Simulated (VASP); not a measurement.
# YCo5: cell size against the level of theory, part 3 of 3

How close do the usual functionals, with and without dispersion, come to the cell of YCo5? The start is a cell from a database of measured crystal structures.

VASP 6.6.1, plane waves and PAW; the level of theory is named at each step.

Still holding for the runs below: The magnetic state follows from one typed start and may not be the lowest. The k-mesh is coarse for a metal.

So far. Step 3 (Relaxation with LDA): It ends at 12.55 Å³/atom, -9.6 % from the start, with 0.07 GPa left. The conventional cell has a = 4.771 and c = 3.820 Å. The largest moment is 1.19 μB. Step 4 (Relaxation with PBE): It ends at 13.76 Å³/atom, -0.8 % from the start, with 0.01 GPa left. The conventional cell has a = 4.927 and c = 3.928 Å. The largest moment is 1.53 μB.

## Step 5: Relaxation with r2SCAN

This step: r2SCAN, spin-polarised from a ferromagnetic start; plane waves and PAW (Y_sv, Co) (VASP 6.6.1).

r2SCAN adds the kinetic-energy density, costs more than a GGA and is run with LASPH.

File INCAR:

```
SYSTEM = YCo5
PREC = Accurate
ENCUT = 520
EDIFF = 1E-06
NELM = 100
ISMEAR = -1
SIGMA = 0.05
LREAL = .FALSE.
ALGO = Normal
METAGGA = R2SCAN
LASPH = .TRUE.
NBANDS = 43
ISPIN = 2
MAGMOM = 0 2 2 2 2 2
LMAXMIX = 4
LORBIT = 11
LWAVE = .FALSE.
LCHARG = .FALSE.
KPAR = 2
IBRION = 2
NSW = 60
ISIF = 3
EDIFFG = -0.01
```

File POSCAR:

```
YCo5
1.0
    4.9140000000      0.0000000000      0.0000000000
   -2.4570000000      4.2556488342      0.0000000000
    0.0000000000      0.0000000000      3.9820000000
Y Co
1 5
Direct
    0.0000000000      0.0000000000      0.0000000000
    0.3333333333      0.6666666667      0.0000000000
    0.6666666667      0.3333333333      0.0000000000
    0.5000000000      0.0000000000      0.5000000000
    0.5000000000      0.5000000000      0.5000000000
    0.0000000000      0.5000000000      0.5000000000
```

File KPOINTS:

```
Automatic mesh
0
Gamma
5 5 6
0 0 0
```

Potentials, in the order of the species: Y_sv and Co (PBE family, release 64).

Launch:

```sh
mpirun -np 2 vasp_std
```

Log:

```text
[banner, memory and clock lines left out]
running    2 mpi-ranks, on    1 nodes
[...]
[... a notice as in an earlier step ...]

 LDA part: xc-table for (None), standard interpolation
 POSCAR, INCAR and KPOINTS ok, starting setup
[...]
entering main loop
       N       E                     dE             d eps       ncg     rms          rms(c)
DAV:   1     0.393754374672E+03    0.39375E+03   -0.25321E+04  3440   0.169E+03
DAV:   2    -0.653017716808E+02   -0.45906E+03   -0.43290E+03  3440   0.373E+02
DAV:   3    -0.103079154667E+03   -0.37777E+02   -0.34195E+02  3809   0.130E+02
DAV:   4    -0.105043155935E+03   -0.19640E+01   -0.19366E+01  5423   0.235E+01
[...]
DAV:  18    -0.869658837337E+02    0.40062E-04   -0.28254E-04  4332   0.330E-01    0.460E-02
DAV:  19    -0.869658979794E+02   -0.14246E-04   -0.48824E-05  4345   0.757E-02    0.253E-02
DAV:  20    -0.869658974451E+02    0.53427E-06   -0.72184E-06  4364   0.427E-02
   1 F= -.86965897E+02 E0= -.86933828E+02  d E =-.869659E+02  mag=     7.7518
[... from here on, the cycles between the ionic steps are left out ...]
   2 F= -.86973945E+02 E0= -.86943099E+02  d E =-.804715E-02  mag=     7.6665
   3 F= -.86978178E+02 E0= -.86946997E+02  d E =-.122801E-01  mag=     7.6854
   4 F= -.86981614E+02 E0= -.86949722E+02  d E =-.343652E-02  mag=     7.7022
   5 F= -.86982664E+02 E0= -.86950203E+02  d E =-.448640E-02  mag=     7.7155
[...]
reached required accuracy - stopping structural energy minimisation
```

Run time: 11 min. Hardware: 2 MPI ranks of Intel Xeon 6975P-C (Granite Rapids), shared host; peak memory 0.69 GiB.

Parts of OUTCAR (step 5):

```text
  Total        0.0445059      0.0445059     -0.0478866      0.0000000      0.0000000      0.0000000
  in kB        0.8673173      0.8673173     -0.9331997      0.0000000      0.0000000      0.0000000
  external PRESSURE =       0.2671450 kB  Pullay stress =       0.0000000 kB

 POSITION                                       TOTAL-FORCE (eV/Angst)
 -----------------------------------------------------------------------------------
      0.00000      0.00000     -0.00000         0.000000      0.000000      0.000000
     -0.00000      2.84448     -0.00000        -0.000000      0.000000      0.000000
      2.46339      1.42224     -0.00000         0.000000     -0.000000     -0.000000
      2.46339     -0.00000      1.95552         0.000000     -0.000000      0.000000
      1.23170      2.13336      1.95552         0.000000     -0.000000      0.000000
     -1.23170      2.13336      1.95552        -0.000000      0.000000      0.000000
 -----------------------------------------------------------------------------------
    total drift:                               -0.000000     -0.000000     -0.000000

  FREE ENERGIE OF THE ION-ELECTRON SYSTEM (eV)
  ---------------------------------------------------
  free  energy   TOTEN  =       -86.9826639854 eV

  energy  without entropy=      -86.9177421205  energy(sigma->0) =      -86.95020305

 magnetization (x)
# of ion       s       p       d       f       tot
--------------------------------------------------
    1       -0.020  -0.142  -0.326  -0.008  -0.496
    2        0.007  -0.084   1.798   0.000   1.721
    3        0.007  -0.084   1.798   0.000   1.721
    4       -0.001  -0.073   1.834   0.000   1.760
    5       -0.001  -0.073   1.834   0.000   1.760
    6       -0.001  -0.073   1.834   0.000   1.760
--------------------------------------------------
tot         -0.009  -0.530   8.771  -0.008   8.225

[... 2 parts as in an earlier step ...]

[... 2 further parts left out ...]
[key lines of the parts left out:]
E-fermi :   8.1895
```

SCAN-type functionals tend to overstate the moments of itinerant magnets.

Relaxation path:

| step | energy less that of the first step (eV) | largest force (eV/Å) | pressure (GPa) | volume (Å³) |
| --- | --- | --- | --- | --- |
| 1 | 0.0000 | 0.0000 | -2.08 | 83.27 |
| 2 | -0.0080 | 0.0000 | 2.08 | 81.12 |
| 3 | -0.0123 | 0.0000 | 0.49 | 81.91 |
| 4 | -0.0157 | 0.0000 | 0.20 | 82.08 |
| 5 | -0.0168 | 0.0000 | 0.03 | 82.21 |

| conventional cell, symmetrised | before | after | change |
| --- | --- | --- | --- |
| a (Å) | 4.914 | 4.927 | +0.3 % |
| b (Å) | 4.914 | 4.927 | +0.3 % |
| c (Å) | 3.982 | 3.911 | -1.8 % |
| volume (Å³/atom) | 13.88 | 13.70 | -1.3 % |

Final coordinates:

```
Y Co
1.0
     4.92678    0.00000    0.00000
    -2.46339    4.26672    0.00000
     0.00000    0.00000    3.91105
Y Co
1 5
Direct
  0.00000 0.00000 0.00000
  0.33333 0.66667 0.00000
  0.66667 0.33333 0.00000
  0.50000 0.00000 0.50000
  0.50000 0.50000 0.50000
  0.00000 0.50000 0.50000
```

Spin moment in the PAW sphere by atom:

| atom | spin moment in the PAW sphere (μB) |
| --- | --- |
| Y1 | -0.50 |
| Co2 | 1.72 |
| Co3 | 1.72 |
| Co4 | 1.76 |
| Co5 | 1.76 |
| Co6 | 1.76 |

It ends at 13.70 Å³/atom, -1.3 % from the start, with 0.03 GPa left. The conventional cell has a = 4.927 and c = 3.911 Å. The largest moment is 1.76 μB.

## Step 6: Relaxation with PBEsol + D3(BJ)

This step: PBEsol with D3(BJ), spin-polarised from a ferromagnetic start; plane waves and PAW (Y_sv, Co) (VASP 6.6.1).

A dispersion term adds the long-range attraction that semilocal functionals lack. D3 with Becke-Johnson damping keeps a finite attraction at short range.

INCAR, as its differences from that of step 5:

```diff
@@ -9,4 +9,4 @@
 ALGO = Normal
-METAGGA = R2SCAN
-LASPH = .TRUE.
+GGA = PS
+IVDW = 12
 NBANDS = 43
@@ -14,2 +14,3 @@
 MAGMOM = 0 2 2 2 2 2
+LASPH = .TRUE.
 LMAXMIX = 4
```

POSCAR is that of step 5.

KPOINTS is that of step 5.

Launch:

```sh
mpirun -np 2 vasp_std
```

Log:

```text
[banner, memory and clock lines left out]
running    2 mpi-ranks, on    1 nodes
[...]
[... a notice as in an earlier step ...]

 LDA part: xc-table for (Slater+PW92), standard interpolation
 POSCAR, INCAR and KPOINTS ok, starting setup
[...]
entering main loop
       N       E                     dE             d eps       ncg     rms          rms(c)
[... 19 cycles as in an earlier step ...]
   1 F= -.48229787E+02 E0= -.48188284E+02  d E =-.482298E+02  mag=     7.1016
[... from here on, the cycles between the ionic steps are left out ...]
   2 F= -.48232940E+02 E0= -.48189838E+02  d E =-.315229E-02  mag=     5.6964
   3 F= -.48527948E+02 E0= -.48489162E+02  d E =-.298160E+00  mag=     6.8472
   4 F= -.48528088E+02 E0= -.48489321E+02  d E =-.298301E+00  mag=     6.8396
   5 F= -.48454768E+02 E0= -.48414676E+02  d E =-.224980E+00  mag=     6.5848
   6 F= -.48527971E+02 E0= -.48489178E+02  d E =-.298184E+00  mag=     6.8319
   7 F= -.48528016E+02 E0= -.48489252E+02  d E =-.446762E-04  mag=     6.8489
   8 F= -.48528132E+02 E0= -.48489368E+02  d E =-.160865E-03  mag=     6.8410
   9 F= -.48528097E+02 E0= -.48489321E+02  d E =-.126067E-03  mag=     6.8370
  10 F= -.48528078E+02 E0= -.48489297E+02  d E =-.107213E-03  mag=     6.8361
  11 F= -.48528091E+02 E0= -.48489306E+02  d E =-.120198E-03  mag=     6.8367
  12 F= -.48528096E+02 E0= -.48489309E+02  d E =-.124573E-03  mag=     6.8370
  13 F= -.48528149E+02 E0= -.48489368E+02  d E =-.535830E-04  mag=     6.8419
  14 F= -.48527852E+02 E0= -.48489089E+02  d E =0.243317E-03  mag=     6.8558
[...]
reached required accuracy - stopping structural energy minimisation
```

The job ended after 7.3 min (2 MPI ranks; peak memory 0.68 GiB; 15 min of CPU time).

From OUTCAR (step 6):

```text
 Edisp (eV)   -2.45640

 Edisp (eV)   -2.44939

  Total       0.05108     0.05108    -0.00117     0.00000     0.00000     0.00000
  in kB       1.06640     1.06640    -0.02436     0.00000     0.00000     0.00000
  external pressure =        0.70 kB  Pullay stress =        0.00 kB

 POSITION                                       TOTAL-FORCE (eV/Angst)
 -----------------------------------------------------------------------------------
      0.00000      0.00000      3.85290         0.000000     -0.000000      0.000000
     -0.00000      2.76883     -0.00000        -0.000000      0.000000      0.000000
      2.39788      1.38441     -0.00000         0.000000     -0.000000     -0.000000
      2.39788     -0.00000      1.92645         0.000000      0.000000      0.000000
      1.19894      2.07662      1.92645         0.000000     -0.000000      0.000000
     -1.19894      2.07662      1.92645         0.000000      0.000000      0.000000
 -----------------------------------------------------------------------------------
    total drift:                               -0.000000     -0.000000     -0.000000

  FREE ENERGIE OF THE ION-ELECTRON SYSTEM (eV)
  ---------------------------------------------------
  free  energy   TOTEN  =       -48.5278523801 eV

  energy  without entropy=      -48.4503256869  energy(sigma->0) =      -48.48908903

 magnetization (x)
# of ion       s       p       d       f       tot
--------------------------------------------------
    1       -0.015  -0.074  -0.197  -0.001  -0.288
    2        0.003  -0.038   1.470   0.000   1.435
    3        0.003  -0.038   1.470   0.000   1.435
    4       -0.005  -0.032   1.494   0.000   1.457
    5       -0.005  -0.032   1.494   0.000   1.457
    6       -0.005  -0.032   1.494   0.000   1.457
--------------------------------------------------
tot         -0.023  -0.247   7.224  -0.001   6.952

[... 2 parts as in an earlier step ...]

[... 2 further parts left out ...]
[key lines of the parts left out:]
E-fermi :   8.5406
```

Dispersion corrections of this kind ignore metallic screening and tend to overbind metals.

Spin moment in the PAW sphere by atom:

| atom | spin moment in the PAW sphere (μB) |
| --- | --- |
| Y1 | -0.29 |
| Co2 | 1.44 |
| Co3 | 1.44 |
| Co4 | 1.46 |
| Co5 | 1.46 |
| Co6 | 1.46 |

It ends at 12.79 Å³/atom, -7.8 % from the start, with 0.07 GPa left. The conventional cell has a = 4.796 and c = 3.853 Å. The largest moment is 1.46 μB. Against plain PBEsol, the dispersion term moves a by -1.0 % and c by -0.6 %.

## Step 7: The cells as a table

This step: relaxed cells at several levels; plane waves and PAW (VASP 6.6.1).

Derived from the runs above.

Lengths are those of the conventional cell; cost is the wall time of each run, as given at its step, times its ranks, without the set-up around it. Results by level, by row:

| level | volume (Å³/atom) | change from the start (%) | a (Å) | c (Å) | largest site moment (μB) | cost (core minutes) |
| --- | --- | --- | --- | --- | --- | --- |
| PBEsol | 13.13 | -5.4 | 4.843 | 3.878 | 1.484 | 12.7 |
| LDA | 12.55 | -9.6 | 4.771 | 3.82 | 1.19 | 9.5 |
| PBE | 13.76 | -0.8 | 4.927 | 3.928 | 1.533 | 8.74 |
| r2SCAN | 13.7 | -1.3 | 4.927 | 3.911 | 1.76 | 22.7 |
| PBEsol + D3(BJ) | 12.79 | -7.8 | 4.796 | 3.853 | 1.457 | 14.6 |

## Step 8: What came out

```yaml
volume_pbesol: 13.13 Å³/atom
volume_lda: 12.55 Å³/atom
volume_pbe: 13.76 Å³/atom
volume_r2scan: 13.70 Å³/atom
volume_pbesol_d3_bj: 12.79 Å³/atom
```

In words: For YCo5 the levels give volumes between 12.55 Å³/atom (LDA) and 13.76 Å³/atom (PBE), a spread of 9.7 %, while the cost of the finished runs spans a factor of 2.6. No level comes within 1 % of experiment on every length. Thermal and zero-point expansion, often some tenths of a per cent in length, bear on this order: with the measured lengths lowered by an assumed 0.4 % the nearest is still PBE. The costs hold the number of ionic steps as well as the price of the functional. SCAN-type functionals tend to overstate the moments of itinerant magnets. Adding D3(BJ) to PBEsol changes the volume by -2.6 % (a by -1.0 % and c by -0.6 %). Pairwise corrections of the D and TS kind ignore the screening in a metal, so they may overbind here. Within 0.02 Å all end in space group P6/mmm; the runs can't lower the symmetry of the start. The k-sampling is coarse for a metal, so the Fermi level, moments, pressures and the shape of the cell carry errors. Only the typed magnetic starts were tried, so the magnetic ground state may differ and with it the other results. The largest site moment differs between levels, from 1.19 μB (LDA) to 1.76 μB (r2SCAN); larger moments and larger volumes go together in magnets, so the two can't be judged apart. Each is a single relaxation on the plane waves of the start cell, so larger changes of volume carry a basis-set error that was not tested here.

Computed beside measured:

| quantity | measured | PBEsol | LDA | PBE | r2SCAN | PBEsol + D3(BJ) |
| --- | --- | --- | --- | --- | --- | --- |
| lattice constant a (Å) | 4.945 | 4.843 (-2.1 %) | 4.771 (-3.5 %) | 4.927 (-0.4 %) | 4.927 (-0.4 %) | 4.796 (-3.0 %) |
| lattice constant c (Å) | 3.968 | 3.878 (-2.3 %) | 3.820 (-3.7 %) | 3.928 (-1.0 %) | 3.911 (-1.4 %) | 3.853 (-2.9 %) |

Measured values from arxiv:1806.04650 (2018).

Verdict: For the lattice constant a, of the levels listed nearest comes r2SCAN (-0.4 %) and farthest LDA (-3.5 %). For the lattice constant c, of the levels listed nearest comes PBE (-1.0 %) and farthest LDA (-3.7 %). The magnetic state of these runs (an ordered one) need not be that of the sample, so the match is not graded. For lattice constants the calculation has a static lattice, without zero-point motion or thermal expansion (measured at up to 290 K).

[Lines on the potential files, build, host, timing and source positions are cut from VASP's logs without a mark.]

[Logs are printed without paths, hosts, clocks, repeated set-up lines and the standing remarks that a program may print on its own settings, such as how far it seeks lower states.]

[Hosts, paths, dates, database ids (printed as entryN), source tags and the programs' standing remarks are cut or masked in the printed files.]

[A measured line is paired with the nearest computed mode of its activity, which favours agreement.]

[In band tables of VASP the shares of atoms and orbitals are scaled to a sum of 1 inside the atoms' spheres.]
